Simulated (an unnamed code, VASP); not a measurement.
**Cu2O (Cuprite): VASP beside the unnamed code**

One calculation is typed for both programs; each brings its own data sets and cutoff. How far apart do they land?

Method: plane waves, with VASP 6.6.1 beside it; band structure at PBEsol and band structure at PBE, in the unnamed code.

### 1. Set-up

It takes space group Pn-3m (No. 224, cubic). The conventional cell has a = 4.269 Å, b = 4.269 Å, c = 4.269 Å, α = 90.00°, β = 90.00°, γ = 90.00°. Cu has 2 O at 1.85 Å nearest. Nearest to O lie 4 Cu at 1.85 Å. Farther neighbours and most contacts between anions are not listed.

Coordinates:

```cif
data_structure
_symmetry_space_group_name_H-M 'P 1'
_symmetry_Int_Tables_number 1
_cell_length_a 4.2685
_cell_length_b 4.2685
_cell_length_c 4.2685
_cell_angle_alpha 90.000
_cell_angle_beta 90.000
_cell_angle_gamma 90.000
_cell_volume 77.77
loop_
_atom_site_label
_atom_site_type_symbol
_atom_site_fract_x
_atom_site_fract_y
_atom_site_fract_z
_atom_site_occupancy
Cu1 Cu 0.25000 0.25000 0.25000 1
Cu2 Cu 0.25000 0.75000 0.75000 1
Cu3 Cu 0.75000 0.75000 0.25000 1
Cu4 Cu 0.75000 0.25000 0.75000 1
O5 O 0.00000 0.00000 0.00000 1
O6 O 0.50000 0.50000 0.50000 1
```

### 2. VASP: band structure, PBEsol

Levels along a path test the potential and the projectors away from the mesh points.

Lines of VASP's logs that name or quote its potential files are left out.

The input, INCAR:

```
SYSTEM = Cu2O
PREC = Accurate
ENCUT = 520
EDIFF = 1E-06
NELM = 100
ISMEAR = 0
SIGMA = 0.02
LREAL = .FALSE.
ALGO = Normal
GGA = PS
NBANDS = 44
LASPH = .TRUE.
LORBIT = 11
LWAVE = .FALSE.
LCHARG = .FALSE.
KPAR = 2
NCORE = 4
```

The input, POSCAR:

```
Cu2O
1.0
    4.2685000000      0.0000000000      0.0000000000
    0.0000000000      4.2685000000      0.0000000000
    0.0000000000      0.0000000000      4.2685000000
Cu O
4 2
Direct
    0.2500000000      0.2500000000      0.2500000000
    0.2500000000      0.7500000000      0.7500000000
    0.7500000000      0.7500000000      0.2500000000
    0.7500000000      0.2500000000      0.7500000000
    0.0000000000      0.0000000000      0.0000000000
    0.5000000000      0.5000000000      0.5000000000
```

The input, KPOINTS:

```
Automatic mesh
0
Gamma
3 3 3
0 0 0
```

The input, KPOINTS_OPT:

```
Line mode
16
Line-mode
Reciprocal
  0.00000000   0.00000000   0.00000000 GAMMA
  0.00000000   0.50000000   0.00000000 X

  0.00000000   0.50000000   0.00000000 X
  0.50000000   0.50000000   0.00000000 M

  0.50000000   0.50000000   0.00000000 M
  0.00000000   0.00000000   0.00000000 GAMMA

  0.00000000   0.00000000   0.00000000 GAMMA
  0.50000000   0.50000000   0.50000000 R

  0.50000000   0.50000000   0.50000000 R
  0.00000000   0.50000000   0.00000000 X

  0.50000000   0.50000000   0.00000000 M
  0.50000000   0.50000000   0.50000000 R
```

The projector-augmented-wave data sets are Cu and O (PBE family, release 64).

Launch:

```bash
mpirun -np 8 vasp_std
```

Numbers of over 12 decimals in the logs are rounded to 6 here.

What it wrote:

```text
[banner, memory and clock lines left out]
running    8 mpi-ranks, on    1 nodes
 distrk:  each k-point on    4 cores,    2 groups
 distr:  one band on    4 cores,    1 groups

 POSCAR found type information on POSCAR CuO
 POSCAR found :  2 types and       6 ions
|                                                                             |
|               ----> ADVICE to this user running VASP <----                  |
|                                                                             |
|     You enforced a specific xc type in the INCAR file but a different       |
|     [... a line on the potential file left out ...]
|     I HOPE YOU KNOW WHAT YOU ARE DOING!                                     |
|                                                                             |

 LDA part: xc-table for (Slater+PW92), standard interpolation
 POSCAR, INCAR and KPOINTS ok, starting setup
 FFT: planning ... GRIDC
 FFT: planning ... GRID_SOFT
 FFT: planning ... GRID
 WAVECAR not read
 entering main loop
       N       E                     dE             d eps       ncg     rms          rms(c)
DAV:   1     0.529715335869E+03    0.52972E+03   -0.23884E+04   372   0.200E+03
DAV:   2     0.564780757121E+02   -0.47324E+03   -0.43632E+03   352   0.398E+02
DAV:   3    -0.309474765632E+02   -0.87426E+02   -0.81600E+02   392   0.184E+02
DAV:   4    -0.361230784656E+02   -0.51756E+01   -0.51125E+01   496   0.548E+01
DAV:   5    -0.361721001067E+02   -0.49022E-01   -0.48989E-01   448   0.591E+00    0.195E+01
DAV:   6    -0.342003861276E+02    0.19717E+01   -0.48042E+01   452   0.123E+02    0.139E+01
DAV:   7    -0.299268982754E+02    0.42735E+01   -0.13093E+01   468   0.803E+01    0.282E+00
DAV:   8    -0.299435995773E+02   -0.16701E-01   -0.10084E+00   504   0.656E+00    0.148E+00
DAV:   9    -0.299182774508E+02    0.25322E-01   -0.49096E-02   456   0.262E+00    0.573E-01
DAV:  10    -0.299133226565E+02    0.49548E-02   -0.19798E-02   472   0.213E+00    0.189E-01
DAV:  11    -0.299130496201E+02    0.27304E-03   -0.21283E-03   488   0.544E-01    0.759E-02
DAV:  12    -0.299129492294E+02    0.10039E-03   -0.31216E-04   464   0.186E-01    0.164E-02
DAV:  13    -0.299129515988E+02   -0.23694E-05   -0.67524E-05   460   0.954E-02    0.713E-03
DAV:  14    -0.299129511629E+02    0.43592E-06   -0.56375E-06   396   0.363E-02
   1 F= -.29912951E+02 E0= -.29912951E+02  d E =-.114421E-35
 Start KPOINTS_OPT (optional k-point list driver)
k-point batch [1-4\96]
       N       E                     dE             ncg
DAV:   1     0.237424963984E+04    0.19073E+04      352
DAV:   2     0.478368228614E+03   -0.18959E+04      352
DAV:   3     0.124832640133E+03   -0.35354E+03      376
DAV:   4     0.101523119250E+03   -0.23310E+02      500
DAV:   5     0.101263454443E+03   -0.25966E+00      452
DAV:   6     0.101259642656E+03   -0.38118E-02      488
DAV:   7     0.101259542751E+03   -0.99906E-04      456
DAV:   8     0.101259538481E+03   -0.42700E-05      448
DAV:   9     0.101259538345E+03   -0.13607E-06      284
[...]
k-point batch [93-96\96]
       N       E                     dE             ncg
DAV:   1     0.237962750853E+04   -0.57709E+04      352
DAV:   2     0.454132431145E+03   -0.19255E+04      352
DAV:   3     0.107755337010E+03   -0.34638E+03      360
DAV:   4     0.899678082095E+02   -0.17788E+02      464
DAV:   5     0.896797511619E+02   -0.28806E+00      432
DAV:   6     0.896721954206E+02   -0.75557E-02      464
DAV:   7     0.896719036618E+02   -0.29176E-03      424
DAV:   8     0.896718885646E+02   -0.15097E-04      376
DAV:   9     0.896718876653E+02   -0.89928E-06      328
```

From OUTCAR (step 2):

```text
ion  position               nearest neighbor table
   1  0.250  0.250  0.250-   5 1.85   6 1.85
   2  0.250  0.750  0.750-   5 1.85   6 1.85
   3  0.750  0.750  0.250-   5 1.85   6 1.85
   4  0.750  0.250  0.750-   5 1.85   6 1.85
   5  0.000  0.000  0.000-   1 1.85   2 1.85   3 1.85   4 1.85
   6  0.500  0.500  0.500-   1 1.85   2 1.85   3 1.85   4 1.85

  LATTYP: Found a simple cubic cell.
 ALAT       =     4.2685000000

 Subroutine GETGRP returns: Found 48 space group operations
 (whereof 24 operations were pure point group operations)

The static configuration has the point symmetry T_d .
 The point group associated with its full space group is O_h .

 Found      4 irreducible k-points:

   k-points           NKPTS =      4   k-points in BZ     NKDIM =      4   number of bands    NBANDS=     44

   dimension x,y,z NGX =    32 NGY =   32 NGZ =   32
   dimension x,y,z NGXF=    64 NGYF=   64 NGZF=   64

   ENCUT  =  520.0 eV  38.22 Ry    6.18 a.u.   7.94  7.94  7.94*2*pi/ulx,y,z

   NELECT =      56.0000    total number of electrons

 k-points in reciprocal lattice and weights: Automatic mesh
   0.00000000  0.00000000  0.00000000       0.037
   0.33333333  0.00000000  0.00000000       0.222
   0.33333333  0.33333333  0.00000000       0.444
   0.33333333  0.33333333  0.33333333       0.296

 average (electrostatic) potential at core
       1 -65.9577       2 -65.9577       3 -65.9577       4 -65.9577       5 -72.0310
       6 -72.0310

 E-fermi :   4.7268

 k-point     1 :       0.0000    0.0000    0.0000
  band No.  band energies     occupation
    ...
     24       2.9941      2.00000
     25       2.9941      2.00000
     26       4.5524      2.00000
     27       4.5524      2.00000
     28       4.5524      2.00000
     29       5.0429      0.00000
     30       5.7417      0.00000
     31       5.7417      0.00000
     32      12.4157      0.00000
     33      12.4157      0.00000
    ...

 k-point     2 :       0.3333    0.0000    0.0000
  band No.  band energies     occupation
    ...
     24       2.8978      2.00000
     25       3.1618      2.00000
     26       3.1618      2.00000
     27       4.3007      2.00000
     28       4.3007      2.00000
     29       5.9438      0.00000
     30       7.2536      0.00000
     31       7.2669      0.00000
     32      10.5040      0.00000
     33      12.0263      0.00000
    ...

 k-point     3 :       0.3333    0.3333    0.0000
  band No.  band energies     occupation
    ...
     24       3.1769      2.00000
     25       3.2076      2.00000
     26       3.2508      2.00000
     27       3.9026      2.00000
     28       4.1048      2.00000
     29       6.3669      0.00000
     30       6.9097      0.00000
     31       8.0968      0.00000
     32       8.8790      0.00000
     33      11.1564      0.00000
    ...

  Total       -1.3443525     -1.3443525     -1.3443525     -0.0000000      0.0000000     -0.0000000
  in kB      -27.6947780    -27.6947780    -27.6947780     -0.0000000      0.0000000     -0.0000000
  external PRESSURE =     -27.6947780 kB  Pullay stress =       0.0000000 kB

  energy-cutoff  :      520.00
  volume of cell :       77.77
      direct lattice vectors                 reciprocal lattice vectors
     4.268500000  0.000000000  0.000000000     0.234274335  0.000000000  0.000000000
     0.000000000  4.268500000  0.000000000     0.000000000  0.234274335  0.000000000
     0.000000000  0.000000000  4.268500000     0.000000000  0.000000000  0.234274335

 POSITION                                       TOTAL-FORCE (eV/Angst)
 -----------------------------------------------------------------------------------
      1.06713      1.06713      1.06713        -0.000000     -0.000000     -0.000000
      1.06713      3.20138      3.20138        -0.000000      0.000000     -0.000000
      3.20138      3.20138      1.06713         0.000000     -0.000000      0.000000
      3.20138      1.06713      3.20138        -0.000000      0.000000      0.000000
      0.00000      0.00000      0.00000         0.000000     -0.000000     -0.000000
      2.13425      2.13425      2.13425         0.000000      0.000000     -0.000000
 -----------------------------------------------------------------------------------
    total drift:                               -0.000000      0.000000      0.000000

  FREE ENERGIE OF THE ION-ELECTRON SYSTEM (eV)
  ---------------------------------------------------
  free  energy   TOTEN  =       -29.9129511629 eV

  energy  without entropy=      -29.9129511629  energy(sigma->0) =      -29.91295116

 total charge
# of ion       s       p       d       tot
------------------------------------------
    1        0.427   0.325   9.222   9.975
    2        0.427   0.325   9.222   9.975
    3        0.427   0.325   9.222   9.975
    4        0.427   0.325   9.222   9.975
    5        1.538   3.464   0.000   5.002
    6        1.538   3.464   0.000   5.002
--------------------------------------------------
tot          4.784   8.230  36.889  49.903

[... 1 further part left out ...]
```

This run has no spin polarisation, so a moment on Cu, if there is one, isn't seen. At this level the cell is under a tension of 2.8 GPa, so at these settings it is away from equilibrium.

### 3. The unnamed code: band structure, PBEsol

The unnamed code runs on its default PAW (the set named soft_2) files.

The same cell, functional, mesh and smearing now go to the unnamed code, which takes its cutoff from its data sets.

The input, input.yaml:

```yaml
crystal:
  lattice:
    - [4.2685, 0.0, 0.0]
    - [0.0, 4.2685, 0.0]
    - [0.0, 0.0, 4.2685]
  atoms:
    - { symbol: Cu, position: [0.25, 0.25, 0.25] }
    - { symbol: Cu, position: [0.25, 0.75, 0.75] }
    - { symbol: Cu, position: [0.75, 0.75, 0.25] }
    - { symbol: Cu, position: [0.75, 0.25, 0.75] }
    - { symbol: O, position: [0.0, 0.0, 0.0] }
    - { symbol: O, position: [0.5, 0.5, 0.5] }
hamiltonian:
  xc: pbesol
  pseudopotentials: { kind: paw }
kpoints:
  mp_grid: { grid: [3, 3, 3] }
  band_path:
    path:
      - [0.0, 0.0, 0.0]
      - [0.0, 0.1, 0.0]
      - [0.0, 0.2, 0.0]
      - [0.0, 0.3, 0.0]
      - [0.0, 0.43333, 0.0]
      - [0.0, 0.5, 0.0]
      - [0.1, 0.5, 0.0]
      - [0.2, 0.5, 0.0]
      - [0.33333, 0.5, 0.0]
      - [0.43333, 0.5, 0.0]
      - [0.5, 0.5, 0.0]
      - [0.36667, 0.36667, 0.0]
      - [0.26667, 0.26667, 0.0]
      - [0.16667, 0.16667, 0.0]
      - [0.06667, 0.06667, 0.0]
      - [0.03333, 0.03333, 0.03333]
      - [0.13333, 0.13333, 0.13333]
      - [0.23333, 0.23333, 0.23333]
      - [0.33333, 0.33333, 0.33333]
      - [0.46667, 0.46667, 0.46667]
      - [0.46667, 0.5, 0.46667]
      - [0.36667, 0.5, 0.36667]
      - [0.23333, 0.5, 0.23333]
      - [0.13333, 0.5, 0.13333]
      - [0.03333, 0.5, 0.03333]
      - [0.5, 0.5, 0.03333]
      - [0.5, 0.5, 0.16667]
      - [0.5, 0.5, 0.26667]
      - [0.5, 0.5, 0.36667]
      - [0.5, 0.5, 0.5]
    npoints: 1
scf:
  occupations: { method: gaussian, width: 0.02 }
  n_extra_bands: 9
output:
  forces: true
  stress: true
  eigenvalues: true
```

Launch:

```bash
dft run input.yaml --threads 4 --pin off --max-ram 9216MiB --backend cpu --events-out ev --progress --plain --runs-dir out
```

What it wrote:

```text
scf.n_extra_bands = 9 over 44 filled bands (N_el = 88.0): the run solves 53 bands
Engine: dft, aarch64-unknown-linux-gnu
Pseudopotentials: kind: paw
Pseudopotential: Cu, paw, valence charge 19, recommended cutoff 420 eV (normal), Cu.paw
Pseudopotential: O, paw, valence charge 6, recommended cutoff 420 eV (normal), O.paw
Functional definition: PBEsol
  exchange = pbesol_x
  correlation = pbesol_c
Crystal: 6 atoms, lattice volume = 77.772 Å³
Basis set: ecut = 420 eV, 1503 PW (Γ), exchange–correlation on 60×60×60 points (8 copies of the dense FFT grid, shifted against one another)
Bands: 53, of which v1, the nominal top of the filled ones, is band 44 counted from 1 (43 counted from 0)
Symmetry: 48 space group operations
Space group: Pn-3m (ITA 224), of the structure as read, at distance tolerance 4.3e-5 Å
k-points: 4 of 27
Non-local potential: Cu, projectors of the file, l = 0: 3, l = 1: 2, l = 2: 3, l = 3: 1
Non-local potential: O, projectors of the file, l = 0: 2, l = 1: 2, l = 2: 1
PAW form: soft (Blöchl's): semilocal exchange-correlation on the pseudo side does not see the compensation charge
PAW frozen core: Cu, regenerated for the run's functional, and the local potential with it (the file was generated under x = pbe(κ = 0.804, μ = 0.219515), c = pbe(β = 0.066725))
PAW frozen core: O, regenerated for the run's functional, and the local potential with it (the file was generated under x = pbe(κ = 0.804, μ = 0.219515), c = pbe(β = 0.066725))
PAW one-centre angular grid: Cu, 590 points (default); XC on 64 Gauss nodes
PAW one-centre angular grid: O, 110 points (default); XC on 64 Gauss nodes
Initial density: superposition of atomic densities (neutral atoms: chi_scale 0, normalization atom), corrected by the library's trained network
Initial wavefunctions: pseudopotential atomic-orbital guess
Functional: x = pbesol(κ = 0.804, μ = 0.123457), c = pbesol(β = 0.046)
SCF iter   1: F=—  HF=-27473.918003 eV  |F-HF|=—  |Δ(HF+E_count)|=         —  Δρ=1.86e-2  dr2=1.72e-1  ethr=1.77e-3  ⟨swp⟩=6.0  Hψ=721  notcnv=0
preconditioner: auto → Resta (q_TF=auto, 2.785 Å⁻¹)  ε∞=11.3  [insulator: Δε(μ)=0.479 eV  Ē_g=9.823 eV  σ=0.020 eV  W_gap=1.00  n_scr=26 (ndim 8)  ℏωp=31.5 eV  f_vac=0.021  D(μ)=0.00/eV (n_scr^D=0)  ε∞_Penn≈11.3]
SCF iter   2: F=—  HF=-27473.890082 eV  |F-HF|=—  |Δ(HF+E_count)|=   2.79e-2  Δρ=9.13e-3  dr2=3.39e-2  ethr=1.96e-4  ⟨swp⟩=2.2  Hψ=376  notcnv=0  defer=12
SCF iter   3: F=—  HF=-27473.877548 eV  |F-HF|=—  |Δ(HF+E_count)|=   1.25e-2  Δρ=3.67e-3  dr2=6.84e-3  ethr=3.85e-5  ⟨swp⟩=2.8  Hψ=360  notcnv=0  defer=12
SCF iter   4: F=—  HF=-27473.876479 eV  |F-HF|=—  |Δ(HF+E_count)|=   1.07e-3  Δρ=1.24e-3  dr2=9.72e-4  ethr=7.77e-6  ⟨swp⟩=2.5  Hψ=303  notcnv=0  defer=12
SCF iter   5: F=—  HF=-27473.876350 eV  |F-HF|=—  |Δ(HF+E_count)|=   1.30e-4  Δρ=3.04e-4  dr2=4.41e-5  ethr=1.10e-6  ⟨swp⟩=2.2  Hψ=266  notcnv=0  defer=12
SCF iter   6: F=—  HF=-27473.876237 eV  |F-HF|=—  |Δ(HF+E_count)|=   1.13e-4  Δρ=6.95e-5  dr2=2.34e-6  ethr=5.01e-8  ⟨swp⟩=2.0  Hψ=304  notcnv=0  defer=12
SCF iter   7: F=—  HF=-27473.876237 eV  |F-HF|=—  |Δ(HF+E_count)|=   9.80e-9  Δρ=2.85e-5  dr2=5.81e-7  ethr=2.66e-9  ⟨swp⟩=2.0  Hψ=321  notcnv=0  defer=12
SCF iter   8: F=-27473.876237 eV  HF=-27473.876237 eV  |F-HF|=5.12e-9  |Δ(HF+E_count)|=   8.98e-8  Δρ=5.66e-6  dr2=2.45e-8  ethr=1.14e-10  ⟨swp⟩=7.2  Hψ=857  notcnv=0
SCF 1 converged in 8 iterations: F = -27473.876237 eV  dr2 = 2.45e-8
  greatest PAW one-centre occupation: 1.000 electrons in one spin orbital (limit 2), on the Cu atom at site 2 (counted from 0), in its partial waves of l = 0
NSCF: frozen V_eff on 30 k-points
SCF converged after 8 iterations
Free energy (F): -27473.876237 eV
Harris-Foulkes:  -27473.876237 eV  (|F-HF|=5.12e-9)
Internal energy: -27473.876237 eV  (E = F + TS)
E sigma→0 (E₀):  -27473.876237 eV
Fermi energy:    10.979474 eV
--- Per-component energies (eV) ---
  E_band       = -1845.552945
  E_kinetic    = 1542.963976
  E_local      = -19776.246071  (includes V_loc(G=0)·N_el)
  E_nonlocal   = 1684.827913
  E_hartree    = 8617.808747
  E_xc         = -493.477243
  E_vxc        = -637.563609  (∫ρ·V_xc dr)
  E_paw        = -6824.789789  (= ΣΔE_a)
  E_vpaw       = -1895.179721  (= ΣTr[D̂ρ^β])
  E_aug_tail   = 0.005664  (compensation charges beyond the density's cutoff)
  E_ewald      = -12225.864819
  E_core_change = 0.895385  (= ΣΔE_core)
  E_smearing   = -0.000000  (= −TS)
  E_closure    = 0.000000  (closes the sum)
  Σ components = -27473.876237   (vs F -27473.876237, Δ=0.00e0)
--- Forces (eV/Å), atoms counted from 1 ---
  atom   1  Cu     0.00000000    -0.00000000     0.00000000
  atom   2  Cu     0.00000000    -0.00000000    -0.00000000
  atom   3  Cu     0.00000000    -0.00000000    -0.00000000
  atom   4  Cu     0.00000000    -0.00000000     0.00000000
  atom   5  O      0.00000000    -0.00000000    -0.00000000
  atom   6  O      0.00000000     0.00000000    -0.00000000
  max |Σ_I F_I| component: 2.31e-18 eV/Å
--- Stress (GPa, compression-positive) ---
       -3.609660      -0.000000       0.000000
       -0.000000      -3.609660       0.000000
        0.000000       0.000000      -3.609660
  P = ⅓ Tr σ = -3.6097 GPa (-36.097 kbar)
--- Band table (eV) ---
  k-point 0: bands = [... 40 lower, 9.1952, 10.7366, 10.7366, 10.7366, 11.2215, 11.8899, 11.8899, 18.5615, ... 5 higher]
  k-point 1: bands = [... 40 lower, 9.3463, 9.3463, 10.4834, 10.4834, 12.1160, 13.4103, 13.4316, 16.6608, ... 5 higher]
  k-point 2: bands = [... 40 lower, 9.3918, 9.4331, 10.0860, 10.2860, 12.5353, 13.0724, 14.2583, 15.0382, ... 5 higher]
  k-point 3: bands = [... 40 lower, 9.5221, 9.9708, 9.9708, 9.9823, 13.0291, 13.7117, 13.7117, 14.7403, ... 5 higher]
```

Elapsed: 1.3 s, on 4 threads of Arm Neoverse V2, shared host; peak memory 0.38 GiB.

### 4. Differences

Known differences besides the potentials themselves: the data sets hold 88 valence electrons in the unnamed code (default PAW (the set named soft_2) files) and 56 in VASP; the cutoff is 420 eV in the unnamed code and 520 eV in VASP; the unnamed code makes its cores anew for this functional, VASP keeps those of its PBE data sets. Total energies have different zeros and are not compared.

Both answers:

```csv
quantity,unnamed code,VASP,difference
pressure (GPa),-3.61,-2.77,-0.84
pressure without the unnamed code's Pulay correction (GPa),-4.03,-2.77,-1.26
gap over the path points (eV),0.485,0.490,-0.006
```

Levels at points of the path, from each program's valence-band top (eV; 4 filled, then empty):

```csv
k (reciprocal lattice),unnamed code,VASP
0.000 0.000 0.000,-1.54 0.00 0.00 0.00 0.48 1.15 1.15,-1.56 0.00 0.00 0.00 0.49 1.19 1.19
0.000 0.100 0.000,-1.55 -0.43 -0.03 -0.03 0.57 1.32 1.62,-1.57 -0.43 -0.03 -0.03 0.58 1.35 1.65
0.000 0.200 0.000,-1.57 -1.08 -0.10 -0.10 0.83 1.77 2.29,-1.58 -1.07 -0.10 -0.10 0.84 1.80 2.32
0.000 0.300 0.000,-1.45 -1.45 -0.21 -0.21 1.22 2.42 2.67,-1.45 -1.45 -0.21 -0.21 1.24 2.45 2.69
0.000 0.433 0.000,-1.22 -1.22 -0.37 -0.37 1.88 2.49 3.52,-1.22 -1.22 -0.37 -0.37 1.89 2.51 3.55
0.000 0.500 0.000,-1.18 -1.18 -0.40 -0.40 2.21 2.21 4.15,-1.18 -1.18 -0.40 -0.40 2.22 2.22 4.17
0.100 0.500 0.000,-1.20 -1.20 -0.43 -0.43 2.23 2.23 4.07,-1.19 -1.19 -0.43 -0.43 2.24 2.24 4.09
0.200 0.500 0.000,-1.22 -1.22 -0.50 -0.50 2.22 2.22 3.90,-1.22 -1.22 -0.50 -0.50 2.24 2.24 3.93
0.333 0.500 0.000,-1.23 -1.23 -0.60 -0.60 2.04 2.04 3.79,-1.23 -1.23 -0.60 -0.60 2.05 2.05 3.81
0.433 0.500 0.000,-1.21 -1.21 -0.65 -0.65 1.88 1.88 3.79,-1.20 -1.20 -0.65 -0.65 1.89 1.89 3.81
```

Among the levels compared at these points, filled levels agree within 17 meV and empty ones within 36 meV. The unnamed code's pressure holds a Pulay correction of 0.42 GPa; VASP's holds none.

### 5. What the set-up changes

Further runs change the set-up of one program: the unnamed code's method, potentials or start, or VASP's data sets, cutoff or form of LDA. The table gives the unnamed code less VASP for each quantity, since a change that brings one quantity closer may part another.

```csv
run,pressure (GPa),gap over the path points (eV)
as above,-0.84,-0.0056
The unnamed code's all-electron LAPW method,-0.81,-0.0011
```

The further unnamed-code run took 17 s on 4 threads of Arm Neoverse V2, shared host.

(Part 1 of 2 ends here.)

[Lines on the potential files, build, host, timing and source positions are cut from VASP's logs without a mark.]

[Logs are printed without paths, hosts, clocks, repeated set-up lines and the standing remarks that a program may print on its own settings, such as how far it seeks lower states.]

[Hosts, paths, dates, database ids (printed as entryN), source tags and the programs' standing remarks are cut or masked in the printed files.]
